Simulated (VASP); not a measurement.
# PIr2 (Fm-3m) in VASP: notebook

The runs below take PIr2 through single point, with r2SCAN.

Program: VASP 6.6.1. These are calculated values, not measurements. Logs are shortened: lines on timing, memory, paths and dates and some standing lists are left out, and cuts for length are marked.

## 1. The cell of the first run

Symmetry: Fm-3m, No. 225, cubic system. Conventional cell: a = 5.535 Å, b = 5.535 Å, c = 5.535 Å, α = 90.00°, β = 90.00°, γ = 90.00°. P (site symmetry m-3m) has 8 Ir at 2.40 Å within 3.2 Å. Ir (site symmetry -43m) has 4 P at 2.40 Å and 6 Ir at 2.77 Å within 3.2 Å.

## 2. Single point, r2SCAN

POSCAR reads:

```
PIr2
1.0
    0.0000000000      2.7675000000      2.7675000000
    2.7675000000      0.0000000000      2.7675000000
    2.7675000000      2.7675000000      0.0000000000
P Ir
1 2
Direct
    0.0000000000      0.0000000000      0.0000000000
    0.2500000000      0.2500000000      0.2500000000
    0.7500000000      0.7500000000      0.7500000000
```

INCAR.step1 reads:

```
SYSTEM = PIr2
ALGO = Normal
EDIFF = 1E-4
ENCUT = 520
GGA = PE
ISMEAR = 0
LASPH = .TRUE.
LCHARG = .FALSE.
LREAL = .FALSE.
LWAVE = .TRUE.
NBANDS = 18
NELM = 100
PREC = Accurate
SIGMA = 0.1
```

INCAR.step2 reads:

```
SYSTEM = PIr2
ALGO = Normal
EDIFF = 1E-6
ENCUT = 520
ISIF = 2
ISMEAR = 0
ISTART = 1
LASPH = .TRUE.
LCHARG = .FALSE.
LMIXTAU = .TRUE.
LREAL = .FALSE.
LWAVE = .FALSE.
METAGGA = R2SCAN
NBANDS = 18
NELM = 100
PREC = Accurate
SIGMA = 0.1
```

KPOINTS reads:

```
k-points
0
G
  14 14 14
  0 0 0
```

Potentials or basis: VASP PAW PBE potentials, release 64 (P, Ir).

The run is started by

```bash
$ cat potpaw_PBE.64/P/POTCAR potpaw_PBE.64/Ir/POTCAR > POTCAR
$ cp INCAR.step1 INCAR
$ mpirun -np 1 vasp_std > vasp.out
$ cp INCAR.step2 INCAR
$ mpirun -np 1 vasp_std > vasp.out
```

OUTCAR:

```text
SYSTEM = PIr2
   EDIFF = 1E-6
   ENCUT = 520
   ISIF = 2
   ISMEAR = 0
   ISTART = 1
   LASPH = .TRUE.
   LREAL = .FALSE.
   METAGGA = R2SCAN
   NELM = 100
   PREC = Accurate

 ion  position               nearest neighbor table
   1  0.000  0.000  0.000-   3 2.40   3 2.40   3 2.40   2 2.40   3 2.40   2 2.40   2 2.40   2 2.40

   2  0.250  0.250  0.250-   1 2.40   1 2.40   1 2.40   1 2.40   3 2.77   3 2.77   3 2.77   3 2.77
                             3 2.77   3 2.77
   3  0.750  0.750  0.750-   1 2.40   1 2.40   1 2.40   1 2.40   2 2.77   2 2.77   2 2.77   2 2.77
                             2 2.77   2 2.77

  LATTYP: Found a face centered cubic cell.
 ALAT       =     5.5350000000

  Lattice vectors:

 A1 = (   0.0000000000,   2.7675000000,   2.7675000000)
 A2 = (   2.7675000000,   0.0000000000,   2.7675000000)
 A3 = (   2.7675000000,   2.7675000000,   0.0000000000)

Analysis of symmetry for initial positions (statically):
=====================================================================
 Subroutine PRICEL returns:
 Original cell was already a primitive cell.

 Routine SETGRP: Setting up the symmetry group for a
 face centered cubic supercell.

 Subroutine GETGRP returns: Found 48 space group operations
 (whereof 48 operations were pure point group operations)
 out of a pool of 48 trial point group operations.

The static configuration has the point symmetry O_h .

Analysis of symmetry for dynamics (positions and initial velocities):
=====================================================================
 Subroutine PRICEL returns:
 Original cell was already a primitive cell.

 Routine SETGRP: Setting up the symmetry group for a
 face centered cubic supercell.

 Subroutine GETGRP returns: Found 48 space group operations
 (whereof 48 operations were pure point group operations)
 out of a pool of 48 trial point group operations.

The dynamic configuration has the point symmetry O_h .

 Subroutine INISYM returns: Found 48 space group operations
 (whereof 48 operations are pure point group operations),
 and found     1 'primitive' translations

----------------------------------------------------------------------------------------

                                     Primitive cell

  volume of cell :      42.3929

  direct lattice vectors                    reciprocal lattice vectors
     0.000000000  2.767500000  2.767500000    -0.180668473  0.180668473  0.180668473
     2.767500000  0.000000000  2.767500000     0.180668473 -0.180668473  0.180668473
     2.767500000  2.767500000  0.000000000     0.180668473  0.180668473 -0.180668473

  length of vectors
     3.913836034  3.913836034  3.913836034     0.312926975  0.312926975  0.312926975

  position of ions in fractional coordinates (direct lattice)
     0.000000000  0.000000000  0.000000000
     0.250000000  0.250000000  0.250000000
     0.750000000  0.750000000  0.750000000

  ion indices of the primitive-cell ions
   primitive index   ion index
                 1           1
                 2           2
                 3           3

----------------------------------------------------------------------------------------

 KPOINTS: k-points

Automatic generation of k-mesh.
 Grid dimensions read from file:
 generate k-points for:   14   14   14

 Generating k-lattice:

  Cartesian coordinates                     Fractional coordinates (reciprocal lattice)
    -0.012904891  0.012904891  0.012904891     0.071428571  0.000000000  0.000000000
     0.012904891 -0.012904891  0.012904891     0.000000000  0.071428571  0.000000000
     0.012904891  0.012904891 -0.012904891     0.000000000  0.000000000  0.071428571

  Length of vectors
     0.022351927  0.022351927  0.022351927

  Shift w.r.t. Gamma in fractional coordinates (k-lattice)
     0.000000000  0.000000000  0.000000000

 Subroutine IBZKPT returns following result:
 ===========================================

 Found    104 irreducible k-points:

 Following reciprocal coordinates:
            Coordinates               Weight
  0.000000  0.000000  0.000000      1.000000
  0.071429  0.000000  0.000000      8.000000
  0.142857  0.000000  0.000000      8.000000
  0.214286  0.000000  0.000000      8.000000
  0.285714  0.000000  0.000000      8.000000
  0.357143  0.000000  0.000000      8.000000
[... 16 lines left out ...]
  0.214286  0.142857  0.000000     24.000000
  0.285714  0.142857  0.000000     24.000000
 [... further k-points ...]
   k-points           NKPTS =    104   k-points in BZ     NKDIM =    104   number of bands    NBANDS=     18
   number of dos      NEDOS =    301   number of ions     NIONS =      3
   total plane-waves  NPLWV =  27000
   dimension x,y,z NGX =    30 NGY =   30 NGZ =   30
   dimension x,y,z NGXF=    60 NGYF=   60 NGZF=   60
   ions per type =               1   2
   NGX,Y,Z   is equivalent  to a cutoff of  12.74, 12.74, 12.74 a.u.
   NGXF,Y,Z  is equivalent  to a cutoff of  25.49, 25.49, 25.49 a.u.
 SYSTEM =  PIr2
   PREC   = accura    normal or accurate (medium, high low for compatibility)
   ISTART =      1    job   : 0-new  1-cont  2-samecut
   ICHARG =      0    charge: 1-file 2-atom 10-const
   ISPIN  =      1    spin polarized calculation?
   LNONCOLLINEAR =      F non collinear calculations
   LSORBIT =      F    spin-orbit coupling
   LASPH  =      T    aspherical Exc in radial PAW
   ENCUT  =  520.0 eV  38.22 Ry    6.18 a.u.   7.28  7.28  7.28*2*pi/ulx,y,z
   NELM   =    100;   NELMIN=  2; NELMDL=  0     # of ELM steps
   EDIFF  = 0.1E-05   stopping-criterion for ELM
   LREAL  =      F    real-space projection
   EDIFFG = 0.1E-04   stopping-criterion for IOM
   NSW    =      0    number of steps for IOM
   IBRION =     -1    ionic relax: 0-MD 1-quasi-New 2-CG
   NFREE  =      0    steps in history (QN), initial steepest desc. (CG)
   ISIF   =      2    stress and relaxation
   ISYM   =      2    0-nonsym 1-usesym 2-fastsym
   POTIM  = 0.5000    time-step for ionic-motion
   TEBEG  =    0.0;   TEEND  =   0.0 temperature during run
   PSTRESS=    0.0 pullay stress
   NELECT =      23.0000    total number of electrons
   NUPDOWN=      -1.0000    fix difference up-down
   EMIN   =  10.00;   EMAX   =-10.00  energy-range for DOS
   EFERMI =   0.00;   METHOD = LEGACY
   ISMEAR =     0;   SIGMA  =   0.10  broadening in eV -4-tet -1-fermi 0-gaus
   EFERMI_NEDOS =   21; number of points for ismear=-14 and -15
   IALGO  =     38    algorithm
   IMIX   =      4    mixing-type and parameters
     AMIX     =   0.40;   BMIX     =  1.00
     AMIX_MAG =   1.60;   BMIX_MAG =  1.00
  volume/ion in A,a.u.               =      14.13        95.36
  Fermi-wavevector in a.u.,A,eV,Ry     =   1.335221  2.523202 24.256672  1.782815
  Thomas-Fermi vector in A             =   2.463942
   LORBIT       =      0    0 simple, 1 ext, 2 COOP (PROOUT), +10 PAW based schemes
   METAGGA = R2SCAN    functional components
   LHFCALC =     F    Hartree Fock is set to
   AEXX    =    0.0000 exact exchange contribution
   IVDW    =     0    specifies the selected vdW correction
   LEPSILON=     F    determine dielectric tensor
   LRPA    =     F    only Hartree local field effects (RPA)
 non-spin polarized calculation
 Gauss-broadening in eV      SIGMA  =   0.10
  energy-cutoff  :      520.00
  volume of cell :       42.39
 maximum number of plane-waves:      1163
 NGX is ok and might be reduce to    30
   NGX = 15   NGY = 15   NGZ = 15

 number of electron      23.0000001 magnetization

 Free energy of the ion-electron system (eV)
  ---------------------------------------------------
  ext. energy  EPLUGINS =         0.00000000
  ---------------------------------------------------
  free energy    TOTEN  =      -115.12531821 eV

  energy without entropy =     -115.12223641  energy(sigma->0) =     -115.12377731

 E-fermi :   9.8300     XC(G=0): -14.0300

 val. band max:        9.8281955062   @ k =   0.5000   0.3571   0.1429
 cond. band min:       9.8723880231   @ k =  -0.1429   0.0714   0.0000
 fundamental gap:      0.0441925169
 Fermi energy:         9.8299847859

 k-point     1 :       0.0000    0.0000    0.0000
  band No.  band energies     occupation
      1      -5.3632      2.00000
      2       1.8054      2.00000
      3       1.8054      2.00000
      4       1.8054      2.00000
      5       3.6570      2.00000
      6       3.6570      2.00000
[... 10 lines left out ...]
     17      15.0420      0.00000
     18      15.0420      0.00000

 k-point     2 :       0.0714    0.0000    0.0000
  band No.  band energies     occupation
      1      -5.2958      2.00000
      2       1.7810      2.00000
      3       1.8510      2.00000
      4       1.8510      2.00000
      5       3.7171      2.00000
      6       3.7171      2.00000
[... 10 lines left out ...]
     17      15.4661      0.00000
     18      15.4661      0.00000

 k-point     3 :       0.1429    0.0000    0.0000
  band No.  band energies     occupation
      1      -5.1012      2.00000
      2       1.7225      2.00000
      3       1.9841      2.00000
      4       1.9841      2.00000
      5       3.8965      2.00000
      6       3.8965      2.00000
[... 10 lines left out ...]
     17      16.2668      0.00000
     18      16.2668      0.00000

 k-point     4 :       0.2143    0.0000    0.0000
  band No.  band energies     occupation
      1      -4.8030      2.00000
      2       1.6631      2.00000
      3       2.1930      2.00000
      4       2.1930      2.00000
      5       4.1921      2.00000
      6       4.1921      2.00000
[... 375 lines left out ...]
      4       2.1914      2.00000
      5       3.8127      2.00000
      6       4.0881      2.00000
[... 10 lines left out ...]
     17      16.4456      0.00000
     18      16.4456      0.00000

 k-point    23 :       0.2143    0.1429    0.0000
  band No.  band energies     occupation
      1      -4.8005      2.00000
      2       1.3105      2.00000
      3       2.3886      2.00000
      4       2.4117      2.00000
      5       3.9476      2.00000
      6       4.3271      2.00000
[... 10 lines left out ...]
     17      17.0402      0.00000
     18      17.0526      0.00000

 k-point    24 :       0.2857    0.1429    0.0000
  band No.  band energies     occupation
      1      -4.4994      2.00000
      2       1.2660      2.00000
      3       2.5910      2.00000
      4       2.6752      2.00000
      5       4.2060      2.00000
      6       4.6447      2.00000
[... 10 lines left out ...]
     17      17.6525      0.00000
     18      17.6673      0.00000

 [... further k-points ...]
[... 5 lines left out ...]
  --------------------------------------------------------------------------------------
  -------------------------------------------------------------------------------------
  Total        0.9922102      0.9922102      0.9922102      0.0000000      0.0000000      0.0000000
  in kB       37.4991454     37.4991454     37.4991454      0.0000000      0.0000000      0.0000000
  external PRESSURE =      37.4991454 kB  Pullay stress =       0.0000000 kB

 VOLUME and BASIS-vectors are now :
 -----------------------------------------------------------------------------
  energy-cutoff  :      520.00
  volume of cell :       42.39
      direct lattice vectors                 reciprocal lattice vectors
     0.000000000  2.767500000  2.767500000    -0.180668473  0.180668473  0.180668473
     2.767500000  0.000000000  2.767500000     0.180668473 -0.180668473  0.180668473
     2.767500000  2.767500000  0.000000000     0.180668473  0.180668473 -0.180668473

 POSITION                                       TOTAL-FORCE (eV/Angst)
 -----------------------------------------------------------------------------------
      0.00000      0.00000      0.00000        -0.000000     -0.000000     -0.000000
      1.38375      1.38375      1.38375        -0.000000      0.000000      0.000000
      4.15125      4.15125      4.15125         0.000000     -0.000000     -0.000000
 -----------------------------------------------------------------------------------
    total drift:                               -0.000000      0.000000      0.000000

  FREE ENERGIE OF THE ION-ELECTRON SYSTEM (eV)
  ---------------------------------------------------
  free  energy   TOTEN  =      -115.1253182146 eV

  energy  without entropy=     -115.1222364122  energy(sigma->0) =     -115.12377731
```

Wall time 2.4 min (1 thread of AMD EPYC 9R45 (Zen 5), shared host); peak memory 0.19 GiB.

Results:

```yaml
Free_energy: -115.1253 eV
Pressure: 3.7 GPa
Band_gap_on_the_k_mesh: zero (an odd number of electrons rules out a gap without spin polarisation)
```

Caveat: the cell stands under pressure; the PAW data sets were made with another functional, which shifts forces and pressure a little; spin-orbit coupling is left out, which moves the levels of the heavy elements.

## 3. Single point, r2SCAN

This run uses another cell than the first one, of 14.23 Å³/atom.

POSCAR reads:

```
PIr2
1.0
    0.0000000000      2.7738467796      2.7738467796
    2.7738467796      0.0000000000      2.7738467796
    2.7738467796      2.7738467796      0.0000000000
P Ir
1 2
Direct
    0.0000000000      0.0000000000      0.0000000000
    0.2500000000      0.2500000000      0.2500000000
    0.7500000000      0.7500000000      0.7500000000
```

INCAR.step1 reads:

```
SYSTEM = PIr2
PREC = Accurate
ENCUT = 520
ISMEAR = 0
SIGMA = 0.1
LREAL = .False.
LASPH = .True.
NELM = 60
NBANDS = 18
GGA = PE
ALGO = Normal
EDIFF = 1E-4
LWAVE = .True.
LCHARG = .False.
```

INCAR.step2 reads:

```
SYSTEM = PIr2
PREC = Accurate
ENCUT = 520
EDIFF = 1E-6
ISMEAR = 0
SIGMA = 0.1
LREAL = .False.
LASPH = .True.
NELM = 60
ALGO = Normal
ISIF = 2
LWAVE = .False.
LCHARG = .False.
METAGGA = R2SCAN
LMIXTAU = .True.
NBANDS = 18
ISTART = 1
```

KPOINTS reads:

```
regular mesh
0
Gamma
  14 14 14
  0 0 0
```

Potentials or basis: VASP PAW PBE potentials, release 64 (P, Ir).

The run is started by

```bash
$ cat potpaw_PBE.64/P/POTCAR potpaw_PBE.64/Ir/POTCAR > POTCAR
$ cp INCAR.step1 INCAR
$ mpirun -np 1 vasp_std > vasp.out
$ cp INCAR.step2 INCAR
$ mpirun -np 1 vasp_std > vasp.out
```

It took 2.3 min on 1 thread of AMD EPYC 9R45 (Zen 5), shared host; peak memory 0.19 GiB.

The run converged. Its results:

- Free energy: -115.1302 eV
- Pressure: 1.6 GPa
- Band gap on the k mesh: zero (an odd number of electrons rules out a gap without spin polarisation)

Levels at points of the mesh, in eV from the Fermi level:
```tsv
k point	band 8	band 9	band 10	band 11	band 12	band 13	band 14	band 15	band 16	band 17
(0.00, 0.00, 0.00)	-0.66	-0.66	0.82	1.71	1.71	4.63	4.63	4.63	5.19	5.19
(0.50, 0.00, 0.00)	-2.95	-2.95	-2.68	-2.68	-2.60	4.05	4.55	4.55	8.53	8.53
(0.50, 0.50, 0.00)	-2.60	-2.60	-0.90	-0.90	-0.16	1.56	1.83	5.71	6.91	9.05
```

Caveat: the PAW data sets were made with another functional, which shifts forces and pressure a little; spin-orbit coupling is left out, which moves the levels of the heavy elements.

## 4. Single point, r2SCAN

This run uses another cell than the first one, of 14.23 Å³/atom.

POSCAR is that of step 3.

INCAR.step1 reads:

```
ALGO     = Normal         # electronic algorithm
EDIFF    = 1E-4           # SCF threshold, eV
ENCUT    = 520            # plane-wave cutoff, eV
GGA      = PE             # functional
ISMEAR   = 0              # smearing method
LASPH    = True           # aspherical terms in the spheres
LCHARG   = False          # write CHGCAR
LREAL    = False          # projectors in reciprocal space
LWAVE    = True           # write WAVECAR
NBANDS   = 18             # bands
NELM     = 80             # most SCF steps
PREC     = Accurate       # precision mode
SIGMA    = 0.1            # smearing width, eV
```

INCAR.step2 reads:

```
ALGO     = Normal         # electronic algorithm
EDIFF    = 1E-6           # SCF threshold, eV
ENCUT    = 520            # plane-wave cutoff, eV
ISIF     = 2              # what is computed and relaxed
ISMEAR   = 0              # smearing method
ISTART   = 1            
LASPH    = True           # aspherical terms in the spheres
LCHARG   = True           # write CHGCAR
LELF     = True           # ELF
LMIXTAU  = True         
LREAL    = False          # projectors in reciprocal space
LVHAR    = True         
LWAVE    = False          # write WAVECAR
METAGGA  = R2SCAN         # meta-GGA
NBANDS   = 18             # bands
NELM     = 80             # most SCF steps
PREC     = Accurate       # precision mode
SIGMA    = 0.1            # smearing width, eV
```

KPOINTS reads:

```
k-points
0
Gamma
  14 14 14
```

The run is started by

```bash
$ cat potpaw_PBE.64/P/POTCAR potpaw_PBE.64/Ir/POTCAR > POTCAR
$ cp INCAR.step1 INCAR
$ mpirun -np 1 vasp_std > vasp.out
$ cp INCAR.step2 INCAR
$ mpirun -np 1 vasp_std > vasp.out
```

Run time: 2.3 min. Hardware: 1 thread of AMD EPYC 9R45 (Zen 5), shared host; peak memory 0.19 GiB.

Results (log left out):

```yaml
Free_energy: -115.1302 eV
Pressure: 1.6 GPa
Band_gap_on_the_k_mesh: zero (an odd number of electrons rules out a gap without spin polarisation)
```

Levels at points of the mesh, in eV from the Fermi level:
```tsv
k point	band 10	band 11	band 12	band 13	band 14	band 15
(0.00, 0.00, 0.00)	0.82	1.71	1.71	4.63	4.63	4.63
(0.50, 0.00, 0.00)	-2.68	-2.68	-2.60	4.05	4.55	4.55
(0.50, 0.50, 0.00)	-0.90	-0.90	-0.16	1.56	1.83	5.71
```

Caveat: the PAW data sets were made with another functional, which shifts forces and pressure a little; spin-orbit coupling is left out, which moves the levels of the heavy elements.

(Part 1 of 2 ends here.)

The gap in the log of VASP goes by the Fermi energy; the results here count the filled bands.